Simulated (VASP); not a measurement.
# TiHg (P4/mmm) in VASP: relaxation of cell and atoms with PBEsol

Aim: the relaxation of cell and atoms of TiHg with PBEsol.

Program: VASP 6.6.1. These are calculated values, not measurements. Logs are shortened: lines on timing, memory, paths and dates and some standing lists are left out, and cuts for length are marked.

## 1. The cell of the first run

Symmetry: P4/mmm, No. 123, tetragonal system. The conventional cell has a = 3.009 Å, b = 3.009 Å, c = 4.041 Å, α = 90.00°, β = 90.00°, γ = 90.00°. Within 3.9 Å of Ti (site symmetry 4/mmm) lie 8 Hg at 2.93 Å and 4 Ti at 3.01 Å. Within 3.9 Å of Hg (site symmetry 4/mmm) lie 8 Ti at 2.93 Å and 4 Hg at 3.01 Å.

## 2. Relaxation of cell and atoms, PBEsol

Contents of INCAR:

```
ALGO = Normal
EDIFF = 1E-6
EDIFFG = -0.002
ENCUT = 600
GGA = PS
IBRION = 2
ISIF = 3
ISMEAR = -4
LASPH = T
LCHARG = F
LREAL = F
LWAVE = F
NELM = 80
NSW = 100
PREC = Accurate
SIGMA = 0.1
```

Contents of KPOINTS:

```
k-points
0
Gamma
  14 14 10
```

Contents of POSCAR:

```
TiHg
1.0
    3.0090000000      0.0000000000      0.0000000000
    0.0000000000      3.0090000000      0.0000000000
    0.0000000000      0.0000000000      4.0410000000
Ti Hg
1 1
Direct
    0.5000000000      0.5000000000      0.5000000000
    0.0000000000      0.0000000000      0.0000000000
```

Potentials or basis: VASP PAW PBE potentials, release 64 (Ti_sv, Hg).

On the command line:

```console
> cat potpaw_PBE.64/Ti_sv/POTCAR potpaw_PBE.64/Hg/POTCAR > POTCAR
> mpirun -np 1 vasp_std > vasp.out
```

OUTCAR:

```text
EDIFF = 1E-6
   EDIFFG = -0.002
   ENCUT = 600
   GGA = PS
   IBRION = 2
   ISIF = 3
   ISMEAR = -4
   LASPH = T
   LREAL = F
   NELM = 80
   NSW = 100
   PREC = Accurate

 ion  position               nearest neighbor table
   1  0.500  0.500  0.500-   2 2.93   2 2.93   2 2.93   2 2.93   2 2.93   2 2.93   2 2.93   2 2.93

   2  0.000  0.000  0.000-   1 2.93   1 2.93   1 2.93   1 2.93   1 2.93   1 2.93   1 2.93   1 2.93

  LATTYP: Found a simple tetragonal cell.
 ALAT       =     3.0090000000
 C/A-ratio  =     1.3429710867

  Lattice vectors:

 A1 = (   3.0090000000,   0.0000000000,   0.0000000000)
 A2 = (   0.0000000000,   3.0090000000,   0.0000000000)
 A3 = (   0.0000000000,   0.0000000000,   4.0410000000)

Analysis of symmetry for initial positions (statically):
=====================================================================
 Subroutine PRICEL returns:
 Original cell was already a primitive cell.

 Routine SETGRP: Setting up the symmetry group for a
 simple tetragonal supercell.

 Subroutine GETGRP returns: Found 16 space group operations
 (whereof 16 operations were pure point group operations)
 out of a pool of 16 trial point group operations.

The static configuration has the point symmetry D_4h.

Analysis of symmetry for dynamics (positions and initial velocities):
=====================================================================
 Subroutine PRICEL returns:
 Original cell was already a primitive cell.

 Routine SETGRP: Setting up the symmetry group for a
 simple tetragonal supercell.

 Subroutine GETGRP returns: Found 16 space group operations
 (whereof 16 operations were pure point group operations)
 out of a pool of 16 trial point group operations.

The dynamic configuration has the point symmetry D_4h.

 Subroutine INISYM returns: Found 16 space group operations
 (whereof 16 operations are pure point group operations),
 and found     1 'primitive' translations

----------------------------------------------------------------------------------------

                                     Primitive cell

  volume of cell :      36.5875

  direct lattice vectors                    reciprocal lattice vectors
     3.009000000  0.000000000  0.000000000     0.332336324  0.000000000  0.000000000
     0.000000000  3.009000000  0.000000000     0.000000000  0.332336324  0.000000000
     0.000000000  0.000000000  4.041000000     0.000000000  0.000000000  0.247463499

  length of vectors
     3.009000000  3.009000000  4.041000000     0.332336324  0.332336324  0.247463499

  position of ions in fractional coordinates (direct lattice)
     0.500000000  0.500000000  0.500000000
     0.000000000  0.000000000  0.000000000

  ion indices of the primitive-cell ions
   primitive index   ion index
                 1           1
                 2           2

----------------------------------------------------------------------------------------

 KPOINTS: k-points

Automatic generation of k-mesh.
 Grid dimensions read from file:
 generate k-points for:   14   14   10

 Generating k-lattice:

  Cartesian coordinates                     Fractional coordinates (reciprocal lattice)
     0.023738309  0.000000000  0.000000000     0.071428571  0.000000000  0.000000000
     0.000000000  0.023738309  0.000000000     0.000000000  0.071428571  0.000000000
     0.000000000  0.000000000  0.024746350     0.000000000  0.000000000  0.100000000

  Length of vectors
     0.023738309  0.023738309  0.024746350

  Shift w.r.t. Gamma in fractional coordinates (k-lattice)
     0.000000000  0.000000000  0.000000000

 TETIRR: Found   2940 inequivalent tetrahedra from    11760

 Subroutine IBZKPT returns following result:
 ===========================================

 Found    216 irreducible k-points:

 Following reciprocal coordinates:
            Coordinates               Weight
  0.000000  0.000000  0.000000      1.000000
  0.071429  0.000000  0.000000      4.000000
  0.142857  0.000000  0.000000      4.000000
  0.214286  0.000000  0.000000      4.000000
  0.285714  0.000000  0.000000      4.000000
  0.357143  0.000000  0.000000      4.000000
[... 16 lines left out ...]
  0.285714  0.214286  0.000000      8.000000
  0.357143  0.214286  0.000000      8.000000
 [... further k-points ...]
   k-points           NKPTS =    216   k-points in BZ     NKDIM =    216   number of bands    NBANDS=     16
   number of dos      NEDOS =    301   number of ions     NIONS =      2
   total plane-waves  NPLWV =  18432
   dimension x,y,z NGX =    24 NGY =   24 NGZ =   32
   dimension x,y,z NGXF=    48 NGYF=   48 NGZF=   64
   ions per type =               1   1
   NGX,Y,Z   is equivalent  to a cutoff of  13.26, 13.26, 13.16 a.u.
   NGXF,Y,Z  is equivalent  to a cutoff of  26.52, 26.52, 26.33 a.u.
 SYSTEM =  unknown system
   PREC   = accura    normal or accurate (medium, high low for compatibility)
   ISTART =      0    job   : 0-new  1-cont  2-samecut
   ICHARG =      2    charge: 1-file 2-atom 10-const
   ISPIN  =      1    spin polarized calculation?
   LNONCOLLINEAR =      F non collinear calculations
   LSORBIT =      F    spin-orbit coupling
   LASPH  =      T    aspherical Exc in radial PAW
   ENCUT  =  600.0 eV  44.10 Ry    6.64 a.u.   6.01  6.01  8.07*2*pi/ulx,y,z
   NELM   =     80;   NELMIN=  2; NELMDL= -5     # of ELM steps
   EDIFF  = 0.1E-05   stopping-criterion for ELM
   LREAL  =      F    real-space projection
   EDIFFG = -.2E-02   stopping-criterion for IOM
   NSW    =    100    number of steps for IOM
   IBRION =      2    ionic relax: 0-MD 1-quasi-New 2-CG
   NFREE  =      1    steps in history (QN), initial steepest desc. (CG)
   ISIF   =      3    stress and relaxation
   ISYM   =      2    0-nonsym 1-usesym 2-fastsym
   POTIM  = 0.5000    time-step for ionic-motion
   TEBEG  =    0.0;   TEEND  =   0.0 temperature during run
   PSTRESS=    0.0 pullay stress
   NELECT =      24.0000    total number of electrons
   NUPDOWN=      -1.0000    fix difference up-down
   EMIN   =  10.00;   EMAX   =-10.00  energy-range for DOS
   EFERMI =   0.00;   METHOD = LEGACY
   ISMEAR =    -4;   SIGMA  =   0.10  broadening in eV -4-tet -1-fermi 0-gaus
   EFERMI_NEDOS =   21; number of points for ismear=-14 and -15
   IALGO  =     38    algorithm
   IMIX   =      4    mixing-type and parameters
     AMIX     =   0.40;   BMIX     =  1.00
     AMIX_MAG =   1.60;   BMIX_MAG =  1.00
  volume/ion in A,a.u.               =      18.29       123.45
  Fermi-wavevector in a.u.,A,eV,Ry     =   1.422441  2.688023 27.529178  2.023338
  Thomas-Fermi vector in A             =   2.543144
   LORBIT       =      0    0 simple, 1 ext, 2 COOP (PROOUT), +10 PAW based schemes
   GGA     = PS    functional components
   LHFCALC =     F    Hartree Fock is set to
   AEXX    =    0.0000 exact exchange contribution
   IVDW    =     0    specifies the selected vdW correction
   LEPSILON=     F    determine dielectric tensor
   LRPA    =     F    only Hartree local field effects (RPA)
 conjugate gradient relaxation of ions
 non-spin polarized calculation
 Fermi weights with tetrahedron method witout Bloechl corrections
  energy-cutoff  :      600.00
  volume of cell :       36.59
 maximum number of plane-waves:      1248
   NGX = 13   NGY = 13   NGZ = 17

--------------------------------------- Ionic step        1  -------------------------------------------

 number of electron      24.0000003 magnetization

 Free energy of the ion-electron system (eV)
  ---------------------------------------------------
  ext. energy  EPLUGINS =         0.00000000
  ---------------------------------------------------
  free energy    TOTEN  =        -9.13059510 eV

  energy without entropy =       -9.13059510  energy(sigma->0) =       -9.13059510

------------------------ aborting loop because EDIFF is reached ----------------------------------------

  FORCE on cell =-STRESS in cart. coord.  units (eV):
  Direction    XX          YY          ZZ          XY          YZ          ZX
  --------------------------------------------------------------------------------------
  -------------------------------------------------------------------------------------
  Total       -0.5616235     -0.5616235     -0.4451992      0.0000000      0.0000000      0.0000000
  in kB      -24.5936275    -24.5936275    -19.4953792      0.0000000      0.0000000      0.0000000
  external PRESSURE =     -22.8942114 kB  Pullay stress =       0.0000000 kB
[... 89 lines left out ...]
  FREE ENERGIE OF THE ION-ELECTRON SYSTEM (eV)
  ---------------------------------------------------
  free  energy   TOTEN  =        -9.1358684212 eV

  energy  without entropy=       -9.1358684212  energy(sigma->0) =       -9.13586842

[... ionic steps 4 to 11 ...]

--------------------------------------- Ionic step       12  -------------------------------------------

 number of electron      23.9999994 magnetization

------------------------ aborting loop because EDIFF is reached ----------------------------------------

  FORCE on cell =-STRESS in cart. coord.  units (eV):
  Direction    XX          YY          ZZ          XY          YZ          ZX
  --------------------------------------------------------------------------------------
  -------------------------------------------------------------------------------------
  Total       -0.0011412     -0.0011412     -0.0068208      0.0000000     -0.0000000      0.0000000
  in kB       -0.0509623     -0.0509623     -0.3045852      0.0000000     -0.0000000      0.0000000
  external PRESSURE =      -0.1355032 kB  Pullay stress =       0.0000000 kB
[... 57 lines left out ...]
  energy  without entropy=       -9.1363009186  energy(sigma->0) =       -9.13630092

--------------------------------------- Ionic step       14  -------------------------------------------

 number of electron      23.9999993 magnetization

 Free energy of the ion-electron system (eV)
  ---------------------------------------------------
  ext. energy  EPLUGINS =         0.00000000
  ---------------------------------------------------
  free energy    TOTEN  =        -9.13630020 eV

  energy without entropy =       -9.13630020  energy(sigma->0) =       -9.13630020

 E-fermi :   6.4692     XC(G=0): -12.0509

 val. band max:        6.6024150429   @ k =   0.2857   0.2857   0.0000
 cond. band min:       6.4401501319   @ k =   0.3571   0.0000   0.4000
 fundamental gap:     -0.1622649110
 Fermi energy:         6.4691550067

 k-point     1 :       0.0000    0.0000    0.0000
  band No.  band energies     occupation
      1     -50.3255      2.00000
      2     -26.8430      2.00000
      3     -26.4542      2.00000
      4     -26.4542      2.00000
      5      -3.0945      2.00000
      6      -2.2048      2.00000
[... 8 lines left out ...]
     15       8.5041      0.00000
     16       9.0777      0.00000
[... 420 lines left out ...]
  band No.  band energies     occupation
      1     -50.2880      2.00000
      2     -26.8067      2.00000
      3     -26.6796      2.00000
      4     -26.5445      2.00000
      5      -1.4176      2.00000
      6      -1.3400      2.00000
[... 8 lines left out ...]
     15       8.0357      0.00000
     16      10.3017      0.00000

 [... further k-points ...]
[... 5 lines left out ...]
  --------------------------------------------------------------------------------------
  -------------------------------------------------------------------------------------
  Total        0.0024031      0.0024031     -0.0012751      0.0000000     -0.0000000      0.0000000
  in kB        0.1073501      0.1073501     -0.0569606      0.0000000     -0.0000000      0.0000000
  external PRESSURE =       0.0525799 kB  Pullay stress =       0.0000000 kB
[... 17 lines left out ...]
  FREE ENERGIE OF THE ION-ELECTRON SYSTEM (eV)
  ---------------------------------------------------
  free  energy   TOTEN  =        -9.1363001950 eV

  energy  without entropy=       -9.1363001950  energy(sigma->0) =       -9.13630020

 reached required accuracy - stopping structural energy minimisation
```

Wall time 9.5 min (1 thread of Oxide Virtual Turin-like, shared host); peak memory 0.28 GiB.

Results:

```yaml
Free_energy: -9.1363 eV
Relaxed_volume: 17.93 Å³/atom
Relaxed_cell: a = 2.978 Å, b = 2.978 Å, c = 4.044 Å, α = 90.00°, β = 90.00°, γ = 90.00°
Space_group_after_relaxing_to_0.05_Å: P4/mmm (No. 123)
Energy_gained_by_relaxing: 2.9 meV/atom
Ionic_steps: 14
Pressure_after_relaxing: 0.0 GPa
Band_gap_on_the_k_mesh: zero (band 12 reaches 7.20 eV, above the bottom of band 13 at 6.04 eV)
```

The path:
| step | energy change (eV) | largest force (eV/Å) | pressure (GPa) | volume (Å³) |
| --- | --- | --- | --- | --- |
| 1 | 0.0000 | 0.0000 | -2.29 | 36.59 |
| 2 | -0.0005 | 0.0000 | 2.42 | 35.22 |
| 3 | -0.0053 | 0.0000 | 0.04 | 35.88 |
| 4 | -0.0053 | 0.0000 | 0.00 | 35.89 |
| 5 | -0.0055 | 0.0000 | -0.04 | 35.89 |
| 6 | -0.0057 | 0.0000 | -0.04 | 35.88 |
| 7 | -0.0057 | 0.0000 | -0.05 | 35.88 |
| 8 | -0.0057 | 0.0000 | -0.05 | 35.88 |
| 9 | -0.0057 | 0.0000 | 0.09 | 35.84 |
| 10 | -0.0057 | 0.0000 | 0.06 | 35.87 |
| 11 | -0.0057 | 0.0000 | 0.00 | 35.88 |
| 12 | -0.0057 | 0.0000 | -0.01 | 35.88 |
| 13 | -0.0057 | 0.0000 | -0.02 | 35.88 |
| 14 | -0.0057 | 0.0000 | 0.01 | 35.87 |

Final structure:
```xyz
2
Lattice="2.9781 0.0000 0.0000 0.0000 2.9781 0.0000 0.0000 0.0000 4.0440" Properties=species:S:1:pos:R:3 pbc="T T T"
Ti    1.4890    1.4890    2.0220
Hg    0.0000    0.0000    0.0000
```

Levels at points of the mesh, in eV from the Fermi level:
```
           k point  band 9  band 10  band 11  band 12  band 13  band 14  band 15  band 16
(0.00, 0.00, 0.00)   -7.01    -6.51    -0.46    -0.32     1.12     2.03     2.03     2.61
(0.50, 0.00, 0.00)   -6.82    -3.85    -3.42    -1.11    -0.43     1.25     1.83     3.73
(0.50, 0.50, 0.00)   -5.75    -2.08     0.32     0.32     1.23     1.23     1.47     3.34
(0.00, 0.00, 0.50)   -6.51    -6.49    -4.76    -0.74     0.71     1.28     1.28     2.54
(0.50, 0.00, 0.50)   -6.91    -3.57    -1.80    -0.77    -0.26     1.72     2.02     2.06
(0.50, 0.50, 0.50)   -5.75    -2.12    -1.73    -1.73     1.42     1.65     3.35     5.84
```

Caveat: the PAW data sets were made with another functional, which shifts forces and pressure a little; spin-orbit coupling is left out, which moves the levels of the heavy elements.
